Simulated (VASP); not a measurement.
# CaMg (P-6m2) in VASP: a series of runs

The runs below take CaMg through single point, with r2SCAN.

All numbers are computed with VASP 6.6.1; they aren't measurements. Logs are shortened: lines on timing, memory, paths and dates and some standing lists are left out, and cuts for length are marked.

### 1 The cell of the first run

The structure is hexagonal, space group P-6m2 (No. 187). The conventional cell has a = 3.612 Å, b = 3.612 Å, c = 16.439 Å, α = 90.00°, β = 90.00°, γ = 120.00°. Ca (site symmetry -6m2) has 12 Ca at 3.61 to 3.81 Å within 4.7 Å. Ca (site symmetry 3m) has 3 Mg at 3.40 Å and 9 Ca at 3.61 to 3.81 Å within 4.5 Å. Within 4.1 Å of Mg (site symmetry 3m) lie 9 Mg at 3.13 to 3.61 Å and 3 Ca at 3.40 Å. Within 4.1 Å of Mg (site symmetry -6m2) lie 12 Mg at 3.13 to 3.61 Å.

### 2 Single point, r2SCAN

POSCAR reads:

```
CaMg
1.0
    3.6121248377      0.0000000000      0.0000000000
   -1.8060629086      3.1281916674      0.0000000000
    0.0000000000      0.0000000000     16.4391339148
Ca Mg
3 3
Direct
    0.0000000000      0.0000000000      0.0000000000
    0.6666666667      0.3333333333      0.8057740000
    0.6666666667      0.3333333333      0.1942260000
    0.0000000000      0.0000000000      0.6423770000
    0.6666666667      0.3333333333      0.5000000000
    0.0000000000      0.0000000000      0.3576230000
```

INCAR.step1 reads:

```
SYSTEM = CaMg
PREC     = Accurate       ! precision mode
ENCUT    = 520            ! plane-wave cutoff, eV
ISMEAR   = -1             ! smearing method
SIGMA    = 0.1            ! smearing width, eV
LREAL    = .FALSE.        ! projectors in reciprocal space
LASPH    = .TRUE.         ! aspherical terms in the spheres
NELM     = 80             ! most SCF steps
NBANDS   = 27             ! bands
GGA      = PE             ! functional
ALGO     = Normal         ! electronic algorithm
EDIFF    = 1E-4           ! SCF threshold, eV
LWAVE    = .TRUE.         ! write WAVECAR
LCHARG   = .FALSE.        ! write CHGCAR
```

INCAR.step2 reads:

```
SYSTEM = CaMg
PREC     = Accurate       ! precision mode
ENCUT    = 520            ! plane-wave cutoff, eV
EDIFF    = 1E-7           ! SCF threshold, eV
ISMEAR   = -1             ! smearing method
SIGMA    = 0.1            ! smearing width, eV
LREAL    = .FALSE.        ! projectors in reciprocal space
LASPH    = .TRUE.         ! aspherical terms in the spheres
NELM     = 80             ! most SCF steps
ALGO     = Normal         ! electronic algorithm
ISIF     = 2              ! what is computed and relaxed
LWAVE    = .FALSE.        ! write WAVECAR
LCHARG   = .FALSE.        ! write CHGCAR
METAGGA  = R2SCAN         ! meta-GGA
LMIXTAU  = .TRUE.       
NBANDS   = 27             ! bands
ISTART   = 1
```

KPOINTS reads:

```
Automatic mesh
0
G
  7 7 2
  0 0 0
```

Potentials or basis: VASP PAW PBE potentials, release 64 (Ca_sv, Mg).

Launch:

```console
$ cat potpaw_PBE.64/Ca_sv/POTCAR potpaw_PBE.64/Mg/POTCAR > POTCAR
$ cp INCAR.step1 INCAR
$ mpirun -np 1 vasp_std > vasp.out
$ cp INCAR.step2 INCAR
$ mpirun -np 1 vasp_std > vasp.out
```

OUTCAR:

```text
SYSTEM = CaMg
   PREC = Accurate
   ENCUT = 520
   EDIFF = 1E-7
   ISMEAR = -1
   LREAL = .FALSE.
   LASPH = .TRUE.
   NELM = 80
   ISIF = 2
   METAGGA = R2SCAN
   ISTART = 1

 ion  position               nearest neighbor table
   1  0.000  0.000  0.000-
   2  0.667  0.333  0.806-   4 3.40   4 3.40   4 3.40
   3  0.667  0.333  0.194-   6 3.40   6 3.40   6 3.40
   4  0.000  0.000  0.642-   5 3.13   5 3.13   5 3.13   2 3.40   2 3.40   2 3.40
   5  0.667  0.333  0.500-   4 3.13   6 3.13   4 3.13   6 3.13   4 3.13   6 3.13
   6  0.000  0.000  0.358-   5 3.13   5 3.13   5 3.13   3 3.40   3 3.40   3 3.40

  LATTYP: Found a hexagonal cell.
 ALAT       =     3.6121248377
 C/A-ratio  =     4.5510979419

  Lattice vectors:

 A1 = (   3.6121248377,   0.0000000000,   0.0000000000)
 A2 = (  -1.8060629086,   3.1281916674,   0.0000000000)
 A3 = (   0.0000000000,   0.0000000000,  16.4391339148)

Analysis of symmetry for initial positions (statically):
=====================================================================
 Subroutine PRICEL returns:
 Original cell was already a primitive cell.

 Routine SETGRP: Setting up the symmetry group for a
 hexagonal supercell.

 Subroutine GETGRP returns: Found 12 space group operations
 (whereof 12 operations were pure point group operations)
 out of a pool of 24 trial point group operations.

The static configuration has the point symmetry D_3h.

Analysis of symmetry for dynamics (positions and initial velocities):
=====================================================================
 Subroutine PRICEL returns:
 Original cell was already a primitive cell.

 Routine SETGRP: Setting up the symmetry group for a
 hexagonal supercell.

 Subroutine GETGRP returns: Found 12 space group operations
 (whereof 12 operations were pure point group operations)
 out of a pool of 24 trial point group operations.

The dynamic configuration has the point symmetry D_3h.

 Subroutine INISYM returns: Found 12 space group operations
 (whereof 12 operations are pure point group operations),
 and found     1 'primitive' translations

----------------------------------------------------------------------------------------

                                     Primitive cell

  volume of cell :     185.7527

  direct lattice vectors                    reciprocal lattice vectors
     3.612124838  0.000000000  0.000000000     0.276845360  0.159836797  0.000000000
    -1.806062909  3.128191667  0.000000000     0.000000000  0.319673507  0.000000000
     0.000000000  0.000000000 16.439133915     0.000000000  0.000000000  0.060830455

  length of vectors
     3.612124838  3.612124906 16.439133915     0.319673513  0.319673507  0.060830455

  position of ions in fractional coordinates (direct lattice)
     0.000000000  0.000000000  0.000000000
     0.666666667  0.333333333  0.805774000
     0.666666667  0.333333333  0.194226000
     0.000000000  0.000000000  0.642377000
     0.666666667  0.333333333  0.500000000
     0.000000000  0.000000000  0.357623000

  ion indices of the primitive-cell ions
   primitive index   ion index
                 1           1
                 2           2
                 3           3
                 4           4
                 5           5
                 6           6

----------------------------------------------------------------------------------------

 KPOINTS: Automatic mesh

Automatic generation of k-mesh.
 Grid dimensions read from file:
 generate k-points for:    7    7    2

 Generating k-lattice:

  Cartesian coordinates                     Fractional coordinates (reciprocal lattice)
     0.039549337  0.022833828  0.000000000     0.142857143 -0.000000000  0.000000000
     0.000000000  0.045667644  0.000000000     0.000000000  0.142857143  0.000000000
     0.000000000  0.000000000  0.030415228     0.000000000  0.000000000  0.500000000

  Length of vectors
     0.045667645  0.045667644  0.030415228

  Shift w.r.t. Gamma in fractional coordinates (k-lattice)
     0.000000000  0.000000000  0.000000000

 Subroutine IBZKPT returns following result:
 ===========================================

 Found     16 irreducible k-points:

 Following reciprocal coordinates:
            Coordinates               Weight
  0.000000  0.000000  0.000000      1.000000
  0.142857  0.000000  0.000000      6.000000
  0.285714  0.000000  0.000000      6.000000
  0.428571 -0.000000  0.000000      6.000000
  0.142857  0.142857  0.000000      6.000000
  0.285714  0.142857  0.000000     12.000000
[... 8 lines left out ...]
  0.428571  0.142857  0.500000      6.000000
  0.285714  0.285714  0.500000      6.000000
   k-points           NKPTS =     16   k-points in BZ     NKDIM =     16   number of bands    NBANDS=     27
   number of dos      NEDOS =    301   number of ions     NIONS =      6
   total plane-waves  NPLWV =  98784
   dimension x,y,z NGX =    28 NGY =   28 NGZ =  126
   dimension x,y,z NGXF=    56 NGYF=   56 NGZF=  252
   ions per type =               3   3
   NGX,Y,Z   is equivalent  to a cutoff of  12.89, 12.89, 12.74 a.u.
   NGXF,Y,Z  is equivalent  to a cutoff of  25.77, 25.77, 25.48 a.u.
 SYSTEM =  CaMg
   PREC   = accura    normal or accurate (medium, high low for compatibility)
   ISTART =      1    job   : 0-new  1-cont  2-samecut
   ICHARG =      0    charge: 1-file 2-atom 10-const
   ISPIN  =      1    spin polarized calculation?
   LNONCOLLINEAR =      F non collinear calculations
   LSORBIT =      F    spin-orbit coupling
   LASPH  =      T    aspherical Exc in radial PAW
   ENCUT  =  520.0 eV  38.22 Ry    6.18 a.u.   6.72  6.72 30.57*2*pi/ulx,y,z
   NELM   =     80;   NELMIN=  2; NELMDL=  0     # of ELM steps
   EDIFF  = 0.1E-06   stopping-criterion for ELM
   LREAL  =      F    real-space projection
   EDIFFG = 0.1E-05   stopping-criterion for IOM
   NSW    =      0    number of steps for IOM
   IBRION =     -1    ionic relax: 0-MD 1-quasi-New 2-CG
   NFREE  =      0    steps in history (QN), initial steepest desc. (CG)
   ISIF   =      2    stress and relaxation
   ISYM   =      2    0-nonsym 1-usesym 2-fastsym
   POTIM  = 0.5000    time-step for ionic-motion
   TEBEG  =    0.0;   TEEND  =   0.0 temperature during run
   PSTRESS=    0.0 pullay stress
   NELECT =      36.0000    total number of electrons
   NUPDOWN=      -1.0000    fix difference up-down
   EMIN   =  10.00;   EMAX   =-10.00  energy-range for DOS
   EFERMI =   0.00;   METHOD = LEGACY
   ISMEAR =    -1;   SIGMA  =   0.10  broadening in eV -4-tet -1-fermi 0-gaus
   EFERMI_NEDOS =   21; number of points for ismear=-14 and -15
   IALGO  =     38    algorithm
   IMIX   =      4    mixing-type and parameters
     AMIX     =   0.40;   BMIX     =  1.00
     AMIX_MAG =   1.60;   BMIX_MAG =  1.00
  volume/ion in A,a.u.               =      30.96       208.92
  Fermi-wavevector in a.u.,A,eV,Ry     =   0.947394  1.790315 12.211984  0.897555
  Thomas-Fermi vector in A             =   2.075483
   LORBIT       =      0    0 simple, 1 ext, 2 COOP (PROOUT), +10 PAW based schemes
   METAGGA = R2SCAN    functional components
   LHFCALC =     F    Hartree Fock is set to
   AEXX    =    0.0000 exact exchange contribution
   IVDW    =     0    specifies the selected vdW correction
   LEPSILON=     F    determine dielectric tensor
   LRPA    =     F    only Hartree local field effects (RPA)
 non-spin polarized calculation
  energy-cutoff  :      520.00
  volume of cell :      185.75
 maximum number of plane-waves:      5042
 NGX is ok and might be reduce to    28
   NGX = 13   NGY = 13   NGZ = 61

 number of electron      36.0000002 magnetization

 Free energy of the ion-electron system (eV)
  ---------------------------------------------------
  ext. energy  EPLUGINS =         0.00000000
  ---------------------------------------------------
  free energy    TOTEN  =       -32.83311504 eV

  energy without entropy =      -32.66384438  energy(sigma->0) =      -32.74847971

 E-fermi :   2.3556     XC(G=0):  -8.7130

 val. band max:        2.3542492810   @ k =   0.4286   0.1429   0.0000
 cond. band min:       2.3691583620   @ k =   0.2857   0.2857   0.0000
 fundamental gap:      0.0149090810
 Fermi energy:         2.3555946628

 k-point     1 :       0.0000    0.0000    0.0000
  band No.  band energies     occupation
      1     -41.0507      2.00000
      2     -40.9541      2.00000
      3     -40.9536      2.00000
      4     -21.1953      2.00000
      5     -21.0740      2.00000
      6     -21.0740      2.00000
[... 19 lines left out ...]
     26       5.5560      0.00000
     27       5.5561      0.00000

 k-point     2 :       0.1429    0.0000    0.0000
  band No.  band energies     occupation
      1     -41.0454      2.00000
      2     -40.9490      2.00000
      3     -40.9485      2.00000
      4     -21.1835      2.00000
      5     -21.1263      2.00000
      6     -21.0851      2.00000
[... 19 lines left out ...]
     26       5.6873      0.00000
     27       5.8430      0.00000

 k-point     3 :       0.2857    0.0000    0.0000
  band No.  band energies     occupation
      1     -41.0337      2.00000
      2     -40.9374      2.00000
      3     -40.9371      2.00000
      4     -21.2320      2.00000
      5     -21.1702      2.00000
      6     -21.1316      2.00000
[... 19 lines left out ...]
     26       5.0735      0.00000
     27       5.8503      0.00000

 k-point     4 :       0.4286   -0.0000    0.0000
  band No.  band energies     occupation
      1     -41.0242      2.00000
      2     -40.9281      2.00000
      3     -40.9280      2.00000
      4     -21.3151      2.00000
      5     -21.2275      2.00000
      6     -21.2147      2.00000
[... 19 lines left out ...]
     26       4.4507      0.00000
     27       5.6004      0.00000
[... 276 lines left out ...]
      4     -21.2762      2.00000
      5     -21.1928      2.00000
      6     -21.1782      2.00000
[... 19 lines left out ...]
     26       4.7210      0.00000
     27       5.0179      0.00000

 k-point    15 :       0.4286    0.1429    0.5000
  band No.  band energies     occupation
      1     -41.0216      2.00000
      2     -40.9255      2.00000
      3     -40.9254      2.00000
      4     -21.3113      2.00000
      5     -21.2231      2.00000
      6     -21.2115      2.00000
[... 19 lines left out ...]
     26       4.2877      0.00000
     27       4.7352      0.00000

 k-point    16 :       0.2857    0.2857    0.5000
  band No.  band energies     occupation
      1     -41.0204      2.00000
      2     -40.9243      2.00000
      3     -40.9243      2.00000
      4     -21.2772      2.00000
      5     -21.2138      2.00000
      6     -21.1911      2.00000
[... 19 lines left out ...]
     26       4.1182      0.00000
     27       4.4054      0.00000

------------------------ aborting loop because EDIFF is reached ----------------------------------------

  FORCE on cell =-STRESS in cart. coord.  units (eV):
  Direction    XX          YY          ZZ          XY          YZ          ZX
  --------------------------------------------------------------------------------------
  -------------------------------------------------------------------------------------
  Total        1.7156597      1.7156594      2.2890626     -0.0000003      0.0000000      0.0000000
  in kB       14.7981247     14.7981228     19.7439121     -0.0000023      0.0000000      0.0000000
  external PRESSURE =      16.4467199 kB  Pullay stress =       0.0000000 kB

 VOLUME and BASIS-vectors are now :
 -----------------------------------------------------------------------------
  energy-cutoff  :      520.00
  volume of cell :      185.75
      direct lattice vectors                 reciprocal lattice vectors
     3.612124838  0.000000000  0.000000000     0.276845360  0.159836797  0.000000000
    -1.806062909  3.128191667  0.000000000     0.000000000  0.319673507  0.000000000
     0.000000000  0.000000000 16.439133915     0.000000000  0.000000000  0.060830455

 POSITION                                       TOTAL-FORCE (eV/Angst)
 -----------------------------------------------------------------------------------
      0.00000      0.00000      0.00000         0.000000     -0.000000      0.000000
      1.80606      1.04273     13.24623        -0.000000      0.000000      0.037968
      1.80606      1.04273      3.19291        -0.000000      0.000000     -0.037968
      0.00000      0.00000     10.56012         0.000000     -0.000000     -0.067775
      1.80606      1.04273      8.21957        -0.000000     -0.000000      0.000000
      0.00000      0.00000      5.87901         0.000000     -0.000000      0.067775
 -----------------------------------------------------------------------------------
    total drift:                               -0.000007      0.000004      0.000000

  FREE ENERGIE OF THE ION-ELECTRON SYSTEM (eV)
  ---------------------------------------------------
  free  energy   TOTEN  =       -32.8331150388 eV

  energy  without entropy=      -32.6638443812  energy(sigma->0) =      -32.74847971
```

It took 4 min on 1 thread of Intel Xeon 6975P-C (Granite Rapids), shared host; peak memory 0.37 GiB.

Results:

| Item | Value |
| --- | --- |
| Free energy | -32.8331 eV |
| Pressure | 1.6 GPa |
| Largest force | 0.068 eV/Å |
| Band gap on the k mesh | zero (bands 18 and 19 overlap by 0.66 eV) |

Forces on the atoms (eV/Å):
```
Ca   0.000  0.000  0.000
Ca   0.000  0.000  0.038
Ca   0.000  0.000 -0.038
Mg   0.000  0.000 -0.068
Mg   0.000  0.000  0.000
Mg   0.000  0.000  0.068
```

Caveat: the PAW data sets were made with another functional, which shifts forces and pressure a little.

### 3 Single point, r2SCAN

This run uses another cell than the first one, of 31.62 Å³/atom.

POSCAR, as its differences from that of step 2:

```diff
@@ -2,5 +2,5 @@
 1.0
-    3.6121248377      0.0000000000      0.0000000000
-   -1.8060629086      3.1281916674      0.0000000000
-    0.0000000000      0.0000000000     16.4391339148
+    3.6375631747      0.0000000000      0.0000000000
+   -1.8187820806      3.1502219121      0.0000000000
+    0.0000000000      0.0000000000     16.5549062779
 Ca Mg
```

INCAR.step1 reads:

```
SYSTEM = CaMg
PREC = Accurate
ENCUT = 520
ISMEAR = -1
SIGMA = 0.1
LREAL = .FALSE.
LASPH = .TRUE.
NELM = 60
NBANDS = 27
GGA = PE
ALGO = Normal
EDIFF = 1E-4
LWAVE = .TRUE.
LCHARG = .FALSE.
```

INCAR.step2 reads:

```
SYSTEM = CaMg
PREC = Accurate
ENCUT = 520
EDIFF = 1E-6
ISMEAR = -1
SIGMA = 0.1
LREAL = .FALSE.
LASPH = .TRUE.
NELM = 60
ALGO = Normal
ISIF = 2
LWAVE = .FALSE.
LCHARG = .TRUE.
METAGGA = R2SCAN
LMIXTAU = .TRUE.
LELF = .TRUE.
LVHAR = .TRUE.
NBANDS = 27
ISTART = 1
```

KPOINTS is that of step 2.

Potentials or basis: VASP PAW PBE potentials, release 64 (Ca_sv, Mg).

Launch:

```console
$ cat potpaw_PBE.64/Ca_sv/POTCAR potpaw_PBE.64/Mg/POTCAR > POTCAR
$ cp INCAR.step1 INCAR
$ mpirun -np 1 vasp_std > vasp.out
$ cp INCAR.step2 INCAR
$ mpirun -np 1 vasp_std > vasp.out
```

It took 3.5 min on 1 thread of Intel Xeon 6975P-C (Granite Rapids), shared host; peak memory 0.37 GiB.

Results (log left out):

```
Free energy            : -32.8675 eV
Pressure               : 1.1 GPa
Largest force          : 0.063 eV/Å
Band gap on the k mesh : zero (bands 18 and 19 overlap by 0.66 eV)
```

Forces in eV/Å, atoms in the order of the input:
```
Ca   0.000  0.000  0.000
Ca   0.000  0.000  0.024
Ca   0.000  0.000 -0.024
Mg   0.000  0.000 -0.063
Mg   0.000  0.000  0.000
Mg   0.000  0.000  0.063
```

Stress tensor (GPa, compression positive):
```
0.96 0.00 0.00
0.00 0.96 0.00
0.00 0.00 1.30
```

Levels at points of the mesh, in eV from the Fermi level:
| k point | band 16 | band 17 | band 18 | band 19 | band 20 | band 21 |
| --- | --- | --- | --- | --- | --- | --- |
| (0.00, 0.00, 0.00) | -2.99 | -2.87 | -0.66 | -0.34 | 1.47 | 1.96 |
| (0.00, 0.00, 0.50) | -3.83 | -1.87 | -1.65 | 0.51 | 0.89 | 2.18 |

Caveat: the PAW data sets were made with another functional, which shifts forces and pressure a little.

[end of part 1 of 2]
